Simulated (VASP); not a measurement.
# A VASP study of ZrN (PBEsol + D3(BJ)): structure first, properties next, part 3 of 4

Wanted: the relaxed cell of ZrN and its properties. The start is a cell from a database of measured crystal structures.

VASP 6.6.1; PBEsol with D3(BJ); plane waves and PAW (Zr_sv, N).

Still holding for the runs below: This run has no spin polarisation. Its electron count is odd, so without a moment it is a metal by construction.

So far. Step 5 (Band structure (PBEsol + D3(BJ))): There is no gap at this level. Step 5 (Band structure (PBEsol + D3(BJ))): Of the bands kept, 3 cross the Fermi level on this path. The relaxed cell has a = 4.521 Å (conventional setting).

The database entry behind the starting cell differs from later determinations by our own check (an axis about 0.5 % long against later determinations), so it need not match the best structure at ambient conditions.

## 6. Total and projected DOS (PBEsol + D3(BJ))

A density of states needs more k-points than a total energy; ISMEAR = -5 takes tetrahedra, and LORBIT projects the states on the PAW spheres. The mesh is finer than in the run before.

INCAR reads:

```
SYSTEM = ZrN
PREC = Accurate
ENCUT = 520
EDIFF = 1E-06
NELM = 100
ISMEAR = -5
SIGMA = 0.05
LREAL = .FALSE.
ALGO = Normal
GGA = PS
IVDW = 12
NBANDS = 20
LASPH = .TRUE.
LORBIT = 11
LWAVE = .FALSE.
LCHARG = .FALSE.
KPAR = 2
NEDOS = 2001
```

POSCAR reads:

```
ZrN
1.0
    0.0000000000      2.2607172394      2.2607172394
    2.2607172394      0.0000000000      2.2607172394
    2.2607172394      2.2607172394      0.0000000000
Zr N
1 1
Direct
    0.5000000000      0.5000000000      0.5000000000
    0.0000000000      0.0000000000      0.0000000000
```

KPOINTS reads:

```
Automatic mesh
0
Gamma
13 13 13
0 0 0
```

PAW data sets: Zr_sv and N (PBE family, release 64).

On the command line:

```console
$ mpirun -np 2 vasp_std
```

The program printed:

```text
[... set-up lines as in an earlier step ...]
 entering main loop
       N       E                     dE             d eps       ncg     rms          rms(c)
DAV:   1     0.112961134055E+03    0.11296E+03   -0.84186E+03  3360   0.845E+02
DAV:   2    -0.185278342781E+02   -0.13149E+03   -0.12380E+03  3832   0.261E+02
DAV:   3    -0.246239515132E+02   -0.60961E+01   -0.59768E+01  5420   0.478E+01
DAV:   4    -0.247458405573E+02   -0.12189E+00   -0.12181E+00  3980   0.482E+00
DAV:   5    -0.247463715637E+02   -0.53101E-03   -0.53099E-03  4232   0.332E-01    0.243E+01
DAV:   6    -0.216860032163E+02    0.30604E+01   -0.37827E+00  4044   0.196E+01    0.968E+00
DAV:   7    -0.215769576549E+02    0.10905E+00   -0.41909E-01  4052   0.509E+00    0.763E+00
DAV:   8    -0.215546275093E+02    0.22330E-01   -0.16946E-01  4472   0.320E+00    0.365E+00
DAV:   9    -0.215424875990E+02    0.12140E-01   -0.22883E-02  4092   0.128E+00    0.437E-01
DAV:  10    -0.215427202025E+02   -0.23260E-03   -0.11485E-03  4416   0.284E-01    0.326E-01
DAV:  11    -0.215426237571E+02    0.96445E-04   -0.93110E-05  3892   0.771E-02    0.411E-02
DAV:  12    -0.215426238758E+02   -0.11875E-06   -0.43920E-06  4192   0.145E-02
   1 F= -.22413351E+02 E0= -.22413351E+02  d E =0.000000E+00
 -----------------------------------------------------------------------------
|                                                                             |
|           W    W    AA    RRRRR   N    N  II  N    N   GGGG   !!!           |
|           W    W   A  A   R    R  NN   N  II  NN   N  G    G  !!!           |
|           W    W  A    A  R    R  N N  N  II  N N  N  G       !!!           |
|           W WW W  AAAAAA  RRRRR   N  N N  II  N  N N  G  GGG   !            |
|           WW  WW  A    A  R   R   N   NN  II  N   NN  G    G                |
|           W    W  A    A  R    R  N    N  II  N    N   GGGG   !!!           |
|                                                                             |
|     Tetrahedron method does not include variations of the Fermi             |
|     occupations, so forces and stress will be inaccurate. We suggest        |
|     using a different smearing scheme ISMEAR = 1 or 2 for metals in         |
|     relaxations.                                                            |
|                                                                             |
 -----------------------------------------------------------------------------
```

Run time: 30 s. Hardware: 2 MPI ranks of AMD EPYC 7R43, shared host; peak memory 0.27 GiB; 58 s of CPU time.

OUTCAR, selected parts (step 6):

```text
   k-points           NKPTS =     84   k-points in BZ     NKDIM =     84   number of bands    NBANDS=     20

   NELECT =      17.0000    total number of electrons

 E-fermi :  12.4048

 k-point     1 :       0.0000    0.0000    0.0000
  band No.  band energies     occupation
    ...
      7       9.6768      2.00000
      8       9.6768      2.00000
      9      11.9266      2.00000
     10      11.9266      2.02213
     11      11.9266      2.02213
     12      14.0329      0.00000
     13      14.0329      0.00000
     14      15.6311      0.00000
     15      21.5289      0.00000
     16      35.6949      0.00000
    ...

 Edisp (eV)   -0.87073

  Total      -0.00247    -0.00247    -0.00247    -0.00000    -0.00000     0.00000
  in kB      -0.17130    -0.17130    -0.17130    -0.00000    -0.00000     0.00000
  external pressure =       -0.17 kB  Pullay stress =        0.00 kB

  FREE ENERGIE OF THE ION-ELECTRON SYSTEM (eV)
  ---------------------------------------------------
  free  energy   TOTEN  =       -22.4133508823 eV

  energy  without entropy=      -22.4133508823  energy(sigma->0) =      -22.41335088

[... 7 parts as in an earlier step ...]

[... 10 further parts left out ...]
```

With tetrahedra the forces and stress of a metal are not exact derivatives of the energy.

This step gave:

| Quantity | Value |
| --- | --- |
| irreducible k-points | 84 |
| free energy (TOTEN) | -22.41 eV |
| Fermi energy | 12.40 eV |
| pressure | -0.01713 GPa |
| DOS at the Fermi level | 0.6432 states/eV/cell |

The density of states has structure finer than the step of the table below, so its rows give means over 0.5 eV, whole bins alone (the curve runs from -12.0 to 7.94 eV). Peaks (eV: height): total -4.91: 4.14, 3.27: 2.45, 4.52: 1.97, 5.69: 1.59; Zr d -4.91: 0.729, 3.27: 1.78, 4.52: 1.48, 5.52: 0.824; N p -4.91: 1.58, 3.27: 0.247; Zr p -4.91: 0.269, 5.69: 0.0693; Zr s -6.83: 0.091, 4.77: 0.0481.

States under -12.0 eV and over 7.9 eV are left out. The density of states by energy, zero at the Fermi level; means over each step; values in states/eV/cell:

| energy (eV) | total | Zr d | N p | Zr p | Zr s | N s |
| --- | --- | --- | --- | --- | --- | --- |
| -8.5 | 0 | 0 | 0 | 0 | 0 | 0 |
| -8.0 | 0.0219 | 0.00358 | 0.00607 | 8.6e-5 | 0.00258 | 6.3e-5 |
| -7.5 | 0.276 | 0.0449 | 0.0795 | 0.00271 | 0.0298 | 0.00123 |
| -7.0 | 0.741 | 0.121 | 0.231 | 0.0114 | 0.0688 | 0.00380 |
| -6.5 | 1.09 | 0.177 | 0.365 | 0.0245 | 0.0831 | 0.00618 |
| -6.0 | 1.10 | 0.205 | 0.402 | 0.0288 | 0.0539 | 0.00523 |
| -5.5 | 2.27 | 0.543 | 0.905 | 0.0555 | 0.0241 | 0.00806 |
| -5.0 | 3.22 | 0.615 | 1.25 | 0.175 | 0.0112 | 0.00942 |
| -4.5 | 1.79 | 0.352 | 0.702 | 0.0793 | 0.00488 | 0.00424 |
| -4.0 | 0.990 | 0.184 | 0.418 | 0.0326 | 0.00270 | 0.00202 |
| -3.5 | 0.440 | 0.0533 | 0.216 | 0.0144 | 8.5e-4 | 6.4e-4 |
| -3.0 | 0.106 | 0.0170 | 0.0483 | 0.00261 | 1.3e-4 | 1.1e-4 |
| -2.5 | 0.142 | 0.0514 | 0.0351 | 0.00230 | 3.6e-4 | 1.8e-4 |
| -2.0 | 0.232 | 0.0978 | 0.0467 | 0.00212 | 7.6e-4 | 4.0e-4 |
| -1.5 | 0.316 | 0.146 | 0.0548 | 0.00157 | 0.00128 | 7.3e-4 |
| -1.0 | 0.412 | 0.203 | 0.0642 | 0.00116 | 0.00191 | 0.00115 |
| -0.5 | 0.539 | 0.284 | 0.0741 | 9.0e-4 | 0.00275 | 0.00183 |
| 0.0 | 0.652 | 0.350 | 0.0888 | 9.8e-4 | 0.00383 | 0.00273 |
| 0.5 | 0.772 | 0.421 | 0.107 | 0.00159 | 0.00450 | 0.00365 |
| 1.0 | 0.763 | 0.437 | 0.0945 | 0.00222 | 0.00431 | 0.00410 |
| 1.5 | 0.801 | 0.484 | 0.0912 | 0.00308 | 0.00375 | 0.00417 |
| 2.0 | 0.968 | 0.631 | 0.101 | 0.00300 | 0.00394 | 0.00365 |
| 2.5 | 1.30 | 0.877 | 0.136 | 0.00331 | 0.00654 | 0.00659 |
| 3.0 | 1.94 | 1.36 | 0.213 | 0.00398 | 0.0127 | 0.0140 |
| 3.5 | 1.97 | 1.44 | 0.177 | 0.00378 | 0.0199 | 0.0237 |
| 4.0 | 1.58 | 1.16 | 0.121 | 0.00487 | 0.0279 | 0.0316 |
| 4.5 | 1.73 | 1.28 | 0.110 | 0.00952 | 0.0399 | 0.0543 |
| 5.0 | 1.26 | 0.780 | 0.0960 | 0.0181 | 0.0453 | 0.0961 |
| 5.5 | 1.48 | 0.772 | 0.131 | 0.0475 | 0.0433 | 0.138 |
| 6.0 | 1.20 | 0.595 | 0.135 | 0.0490 | 0.0302 | 0.0923 |
| 6.5 | 0.846 | 0.456 | 0.133 | 0.0259 | 0.0276 | 0.0331 |
| 7.0 | 0.811 | 0.431 | 0.157 | 0.0265 | 0.0166 | 0.0179 |
| 7.5 | 0.827 | 0.446 | 0.186 | 0.0246 | 0.00869 | 0.00887 |

The finer mesh and the other smearing move the Fermi level by +0.08 eV from the 9×9×9 run, one measure of the sampling error in the zero of the bands above. Of the states within 0.3 eV of the Fermi level, the largest shares in the PAW spheres are Zr d 54 % and N p 14 %. The rest lies in smaller channels or between the spheres.

## 7. Core-level energies (PBEsol + D3(BJ))

ICORELEVEL = 1 prints the core eigenvalues in the potential of the ground state.

INCAR reads:

```
SYSTEM = ZrN
PREC = Accurate
ENCUT = 520
EDIFF = 1E-06
NELM = 100
ISMEAR = 0
SIGMA = 0.05
LREAL = .FALSE.
ALGO = Normal
GGA = PS
IVDW = 12
NBANDS = 14
LASPH = .TRUE.
LORBIT = 11
LWAVE = .FALSE.
LCHARG = .FALSE.
KPAR = 2
ICORELEVEL = 1
```

POSCAR is that of step 6.

KPOINTS reads:

```
Automatic mesh
0
Gamma
9 9 9
0 0 0
```

On the command line:

```console
$ mpirun -np 2 vasp_std
```

The program printed:

```text
[... set-up lines as in an earlier step ...]
 entering main loop
       N       E                     dE             d eps       ncg     rms          rms(c)
DAV:   1     0.113261663924E+03    0.11326E+03   -0.91803E+03   980   0.121E+03
DAV:   2    -0.181046277734E+02   -0.13137E+03   -0.12400E+03  1220   0.329E+02
[... 1 cycle as in an earlier step ...]
DAV:   4    -0.247554963594E+02   -0.15877E+00   -0.15870E+00  1174   0.612E+00
DAV:   5    -0.247570805357E+02   -0.15842E-02   -0.15842E-02  1300   0.612E-01    0.243E+01
DAV:   6    -0.216728375588E+02    0.30842E+01   -0.81020E+00  1114   0.281E+01    0.953E+00
DAV:   7    -0.215772571621E+02    0.95580E-01   -0.61350E-01  1140   0.711E+00    0.767E+00
DAV:   8    -0.215592499043E+02    0.18007E-01   -0.25103E-01  1154   0.454E+00    0.366E+00
[... 1 cycle as in an earlier step ...]
DAV:  10    -0.215458672402E+02    0.48877E-03   -0.20354E-03  1216   0.498E-01    0.409E-01
DAV:  11    -0.215457652128E+02    0.10203E-03   -0.51691E-04  1082   0.220E-01    0.766E-02
DAV:  12    -0.215457587196E+02    0.64932E-05   -0.15622E-05  1222   0.376E-02    0.469E-03
DAV:  13    -0.215457586235E+02    0.96057E-07   -0.41505E-07   664   0.685E-03
   1 F= -.22416486E+02 E0= -.22415319E+02  d E =-.233366E-02
```

It took 14 s on 2 MPI ranks; peak memory 0.23 GiB; 26 s of CPU time.

From OUTCAR (step 7):

```text
   NELECT =      17.0000    total number of electrons

 the core state eigenenergies are
   1-  1s -17804.1695  2s  -2451.4802  2p  -2183.9773  3s   -386.8147  3p   -299.6986
       3d   -156.8031
   2-  1s   -365.3557

 E-fermi :  12.3237

 Edisp (eV)   -0.87073

  Total      -0.00047    -0.00047    -0.00047    -0.00000    -0.00000     0.00000
  in kB      -0.03249    -0.03249    -0.03249    -0.00000    -0.00000     0.00000
  external pressure =       -0.03 kB  Pullay stress =        0.00 kB

 POSITION                                       TOTAL-FORCE (eV/Angst)
 -----------------------------------------------------------------------------------
      2.26072      2.26072      2.26072         0.000000      0.000000     -0.000000
      0.00000      0.00000      0.00000         0.000000      0.000000      0.000000
 -----------------------------------------------------------------------------------
    total drift:                                0.000000     -0.000000      0.000000

  FREE ENERGIE OF THE ION-ELECTRON SYSTEM (eV)
  ---------------------------------------------------
  free  energy   TOTEN  =       -22.4164856300 eV

  energy  without entropy=      -22.4141519713  energy(sigma->0) =      -22.41531880

[... 15 parts as in an earlier step ...]

[... 2 further parts left out ...]
```

These are scalar-relativistic Kohn-Sham levels of the ground state, with no core hole, so they are not binding energies.

This step gave:

```yaml
scf_cycles: 13
bands: 14
irreducible_k_points: 35
free_energy_toten: -22.42 eV
fermi_energy: 12.32 eV
pressure: -0.003249 GPa
```

Kohn-Sham core levels. Core levels, by row:

| atom | shell | level below the Fermi level (eV) |
| --- | --- | --- |
| Zr1 | 1s | 17816 |
| Zr1 | 2s | 2464 |
| Zr1 | 2p | 2196 |
| Zr1 | 3s | 399.1 |
| Zr1 | 3p | 312 |
| Zr1 | 3d | 169.1 |
| N2 | 1s | 377.7 |

## 8. Zone-centre phonons (PBEsol + D3(BJ))

Zone-centre modes test whether the atoms sit at a minimum within this cell. IBRION = 6 takes the force constants from differences of forces between displaced cells, so the forces must be tight.

INCAR reads:

```
SYSTEM = ZrN
PREC = Accurate
ENCUT = 520
EDIFF = 1E-08
NELM = 100
ISMEAR = 1
SIGMA = 0.2
LREAL = .FALSE.
ALGO = Normal
GGA = PS
IVDW = 12
NBANDS = 14
LASPH = .TRUE.
LORBIT = 11
LWAVE = .FALSE.
LCHARG = .FALSE.
KPAR = 2
IBRION = 6
NFREE = 2
POTIM = 0.015
ISIF = 2
NSW = 1
```

POSCAR is that of step 7.

KPOINTS reads:

```
Automatic mesh
0
Gamma
15 15 15
0 0 0
```

On the command line:

```console
$ mpirun -np 2 vasp_std
```

The program printed:

```text
[... set-up lines as in an earlier step ...]
 entering main loop
       N       E                     dE             d eps       ncg     rms          rms(c)
DAV:   1     0.112415763176E+03    0.11242E+03   -0.90677E+03  3368   0.121E+03
DAV:   2    -0.179606443397E+02   -0.13038E+03   -0.12258E+03  4376   0.329E+02
DAV:   3    -0.246685488382E+02   -0.67079E+01   -0.66686E+01  5290   0.671E+01
DAV:   4    -0.247472592120E+02   -0.78710E-01   -0.78685E-01  4140   0.559E+00
DAV:   5    -0.247481224746E+02   -0.86326E-03   -0.86323E-03  4332   0.470E-01    0.243E+01
DAV:   6    -0.216632338739E+02    0.30849E+01   -0.80561E+00  3838   0.281E+01    0.953E+00
DAV:   7    -0.215722663184E+02    0.90968E-01   -0.65846E-01  3922   0.714E+00    0.766E+00
DAV:   8    -0.215558334406E+02    0.16433E-01   -0.26175E-01  3944   0.455E+00    0.365E+00
DAV:   9    -0.215420515006E+02    0.13782E-01   -0.65613E-02  3762   0.221E+00    0.119E+00
DAV:  10    -0.215414865618E+02    0.56494E-03   -0.21885E-03  4044   0.515E-01    0.423E-01
DAV:  11    -0.215413797594E+02    0.10680E-03   -0.55504E-04  3882   0.224E-01    0.679E-02
DAV:  12    -0.215413739251E+02    0.58344E-05   -0.12250E-05  4064   0.331E-02    0.587E-03
DAV:  13    -0.215413737844E+02    0.14066E-06   -0.46054E-07  4108   0.636E-03    0.180E-03
DAV:  14    -0.215413737514E+02    0.32978E-07   -0.29642E-08  3642   0.147E-03    0.240E-04
DAV:  15    -0.215413737549E+02   -0.35063E-08   -0.30629E-09  1950   0.519E-04
   1 F= -.22412101E+02 E0= -.22412125E+02  d E =0.737113E-04
 Found     2 degrees of freedom:
 Finite differences POTIM= 0.01500 DOF=   2
 bond charge predicted
       N       E                     dE             d eps       ncg     rms          rms(c)
DAV:   1    -0.215387747262E+02    0.25990E-02   -0.51685E-01  8124   0.955E+00    0.988E-02
DAV:   2    -0.215400101731E+02   -0.12354E-02   -0.13593E-02  8862   0.126E+00    0.438E-02
DAV:   3    -0.215400114265E+02   -0.12533E-05   -0.11772E-04 11346   0.904E-02    0.194E-02
DAV:   4    -0.215400126776E+02   -0.12511E-05   -0.51041E-06  9360   0.245E-02    0.525E-03
DAV:   5    -0.215400129952E+02   -0.31769E-06   -0.28426E-07  9498   0.622E-03    0.157E-03
DAV:   6    -0.215400130020E+02   -0.67023E-08   -0.49199E-08 12230   0.210E-03
   2 F= -.22410740E+02 E0= -.22410778E+02  d E =0.115110E-03
[...]
3 F= -.22410740E+02 E0= -.22410778E+02  d E =0.115119E-03
[...]
4 F= -.22410740E+02 E0= -.22410778E+02  d E =0.115114E-03
 Finite differences progress:
  Degree of freedom:   2/  2
  Displacement:        1/  2
  Total:               3/  4
 bond charge predicted
       N       E                     dE             d eps       ncg     rms          rms(c)
DAV:   1    -0.215400991341E+02   -0.86074E-04   -0.26306E+00  8064   0.103E+01    0.195E-01
DAV:   2    -0.215404352880E+02   -0.33615E-03   -0.16229E-02 10064   0.898E-01    0.103E-01
DAV:   3    -0.215400069898E+02    0.42830E-03   -0.13030E-03  8466   0.307E-01    0.281E-02
DAV:   4    -0.215400155166E+02   -0.85268E-05   -0.12913E-04  9882   0.857E-02    0.212E-02
DAV:   5    -0.215400140924E+02    0.14242E-05   -0.18180E-06  9210   0.137E-02    0.128E-02
DAV:   6    -0.215400130318E+02    0.10606E-05   -0.18290E-06  9284   0.153E-02    0.169E-03
DAV:   7    -0.215400130665E+02   -0.34723E-07   -0.32485E-07  9198   0.484E-03    0.152E-03
DAV:   8    -0.215400130623E+02    0.42178E-08   -0.60402E-09  4820   0.902E-04
   5 F= -.22410740E+02 E0= -.22410778E+02  d E =0.115116E-03
 Finite differences progress:
  Degree of freedom:   2/  2
  Displacement:        2/  2
  Total:               4/  4
```

Elapsed: 2.5 min, on 2 MPI ranks; peak memory 0.52 GiB; 5 min of CPU time.

Parts of OUTCAR (step 8):

```text
   k-points           NKPTS =    120   k-points in BZ     NKDIM =    120   number of bands    NBANDS=     14

   NELECT =      17.0000    total number of electrons

 Edisp (eV)   -0.87073

 E-fermi :  12.3697

 k-point     1 :       0.0000    0.0000    0.0000
  band No.  band energies     occupation
    ...
      7       9.6701      2.00000
      8       9.6707      2.00000
      9      11.9275      2.00762
     10      11.9320      2.00830
     11      11.9320      2.00830
     12      14.0338     -0.00000
     13      14.0389     -0.00000
     14      15.6297     -0.00000

 Edisp (eV)   -0.87073

  Total       0.01133    -0.00053    -0.00053     0.00000     0.00000     0.00000
  in kB       0.78531    -0.03685    -0.03685     0.00000     0.00000     0.00000
  external pressure =        0.24 kB  Pullay stress =        0.00 kB

 POSITION                                       TOTAL-FORCE (eV/Angst)
 -----------------------------------------------------------------------------------
      2.26072      2.26072      2.26072        -0.181475      0.000000      0.000000
     -0.01500      0.00000      0.00000         0.181475      0.000000      0.000000
 -----------------------------------------------------------------------------------
    total drift:                               -0.000084     -0.000000     -0.000000

  FREE ENERGIE OF THE ION-ELECTRON SYSTEM (eV)
  ---------------------------------------------------
  free  energy   TOTEN  =       -22.4107396992 eV

  energy  without entropy=      -22.4108548149  energy(sigma->0) =      -22.41077807

 Eigenvectors and eigenvalues of the dynamical matrix
 ----------------------------------------------------

   1 f  =   15.608177 THz    98.069068 2PiTHz  520.632743 cm-1    64.550204 meV
             X         Y         Z           dx          dy          dz
      2.260717  2.260717  2.260717    -0.364783    0.000000    0.000000
      0.000000  0.000000  0.000000     0.931093    0.000000    0.000000

   2 f  =   15.608177 THz    98.069068 2PiTHz  520.632743 cm-1    64.550204 meV
             X         Y         Z           dx          dy          dz
      2.260717  2.260717  2.260717     0.000000    0.000000   -0.364783
      0.000000  0.000000  0.000000     0.000000    0.000000    0.931093

   3 f  =   15.608177 THz    98.069068 2PiTHz  520.632743 cm-1    64.550204 meV
             X         Y         Z           dx          dy          dz
      2.260717  2.260717  2.260717    -0.000000    0.364783    0.000000
      0.000000  0.000000  0.000000     0.000000   -0.931093    0.000000

   4 f/i=    0.000201 THz     0.001264 2PiTHz    0.006709 cm-1     0.000832 meV
             X         Y         Z           dx          dy          dz
      2.260717  2.260717  2.260717    -0.000000   -0.931093    0.000000
      0.000000  0.000000  0.000000     0.000000   -0.364783    0.000000

   5 f/i=    0.000201 THz     0.001264 2PiTHz    0.006709 cm-1     0.000832 meV
             X         Y         Z           dx          dy          dz
      2.260717  2.260717  2.260717     0.931093    0.000000    0.000000
      0.000000  0.000000  0.000000     0.364783    0.000000    0.000000

   6 f/i=    0.000201 THz     0.001264 2PiTHz    0.006709 cm-1     0.000832 meV
             X         Y         Z           dx          dy          dz
      2.260717  2.260717  2.260717     0.000000    0.000000    0.931093
      0.000000  0.000000  0.000000     0.000000    0.000000    0.364783

 ELASTIC MODULI CONTR FROM IONIC RELAXATION (kBar)
 Direction    XX          YY          ZZ          XY          YZ          ZX
 --------------------------------------------------------------------------------
 XX           0.0000      0.0000      0.0000      0.0000      0.0000      0.0000
 YY           0.0000      0.0000      0.0000      0.0000      0.0000      0.0000
 ZZ           0.0000      0.0000      0.0000      0.0000      0.0000      0.0000
 XY           0.0000      0.0000      0.0000      0.0000      0.0000      0.0000
 YZ           0.0000      0.0000      0.0000      0.0000      0.0000      0.0000
 ZX           0.0000      0.0000      0.0000      0.0000      0.0000      0.0000
 --------------------------------------------------------------------------------

[... 6 parts as in an earlier step ...]

[... 10 further parts left out ...]
```

CONTCAR:

```
ZrN
   1.00000000000000
     0.0000000000000000    2.2607172393999999    2.2607172393999999
     2.2607172393999999    0.0000000000000000    2.2607172393999999
     2.2607172393999999    2.2607172393999999    0.0000000000000000
  Zr              N
     1     1
Direct
     0.5000000000000000    0.5000000000000000    0.5000000000000000
     0.0033175312105775   -0.0033175312105775   -0.0033175312105775
```

The last energy, forces, stress and levels in OUTCAR belong to the last displaced cell, not to the cell of POSCAR.

This step gave:

```
irreducible k-points      : 120
pressure of the cell      : -0.006087 GPa
largest force of the cell : 0 eV/Å
```

(Continued in part 4 of 4.)

[Lines on the potential files, build, host, timing and source positions are cut from VASP's logs without a mark.]

[Logs are printed without paths, hosts, clocks, repeated set-up lines and the standing remarks that a program may print on its own settings, such as how far it seeks lower states.]

[Hosts, paths, dates, database ids (printed as entryN), source tags and the programs' standing remarks are cut or masked in the printed files.]

[A measured line is paired with the nearest computed mode of its activity, which favours agreement.]

[In band tables of VASP the shares of atoms and orbitals are scaled to a sum of 1 inside the atoms' spheres.]
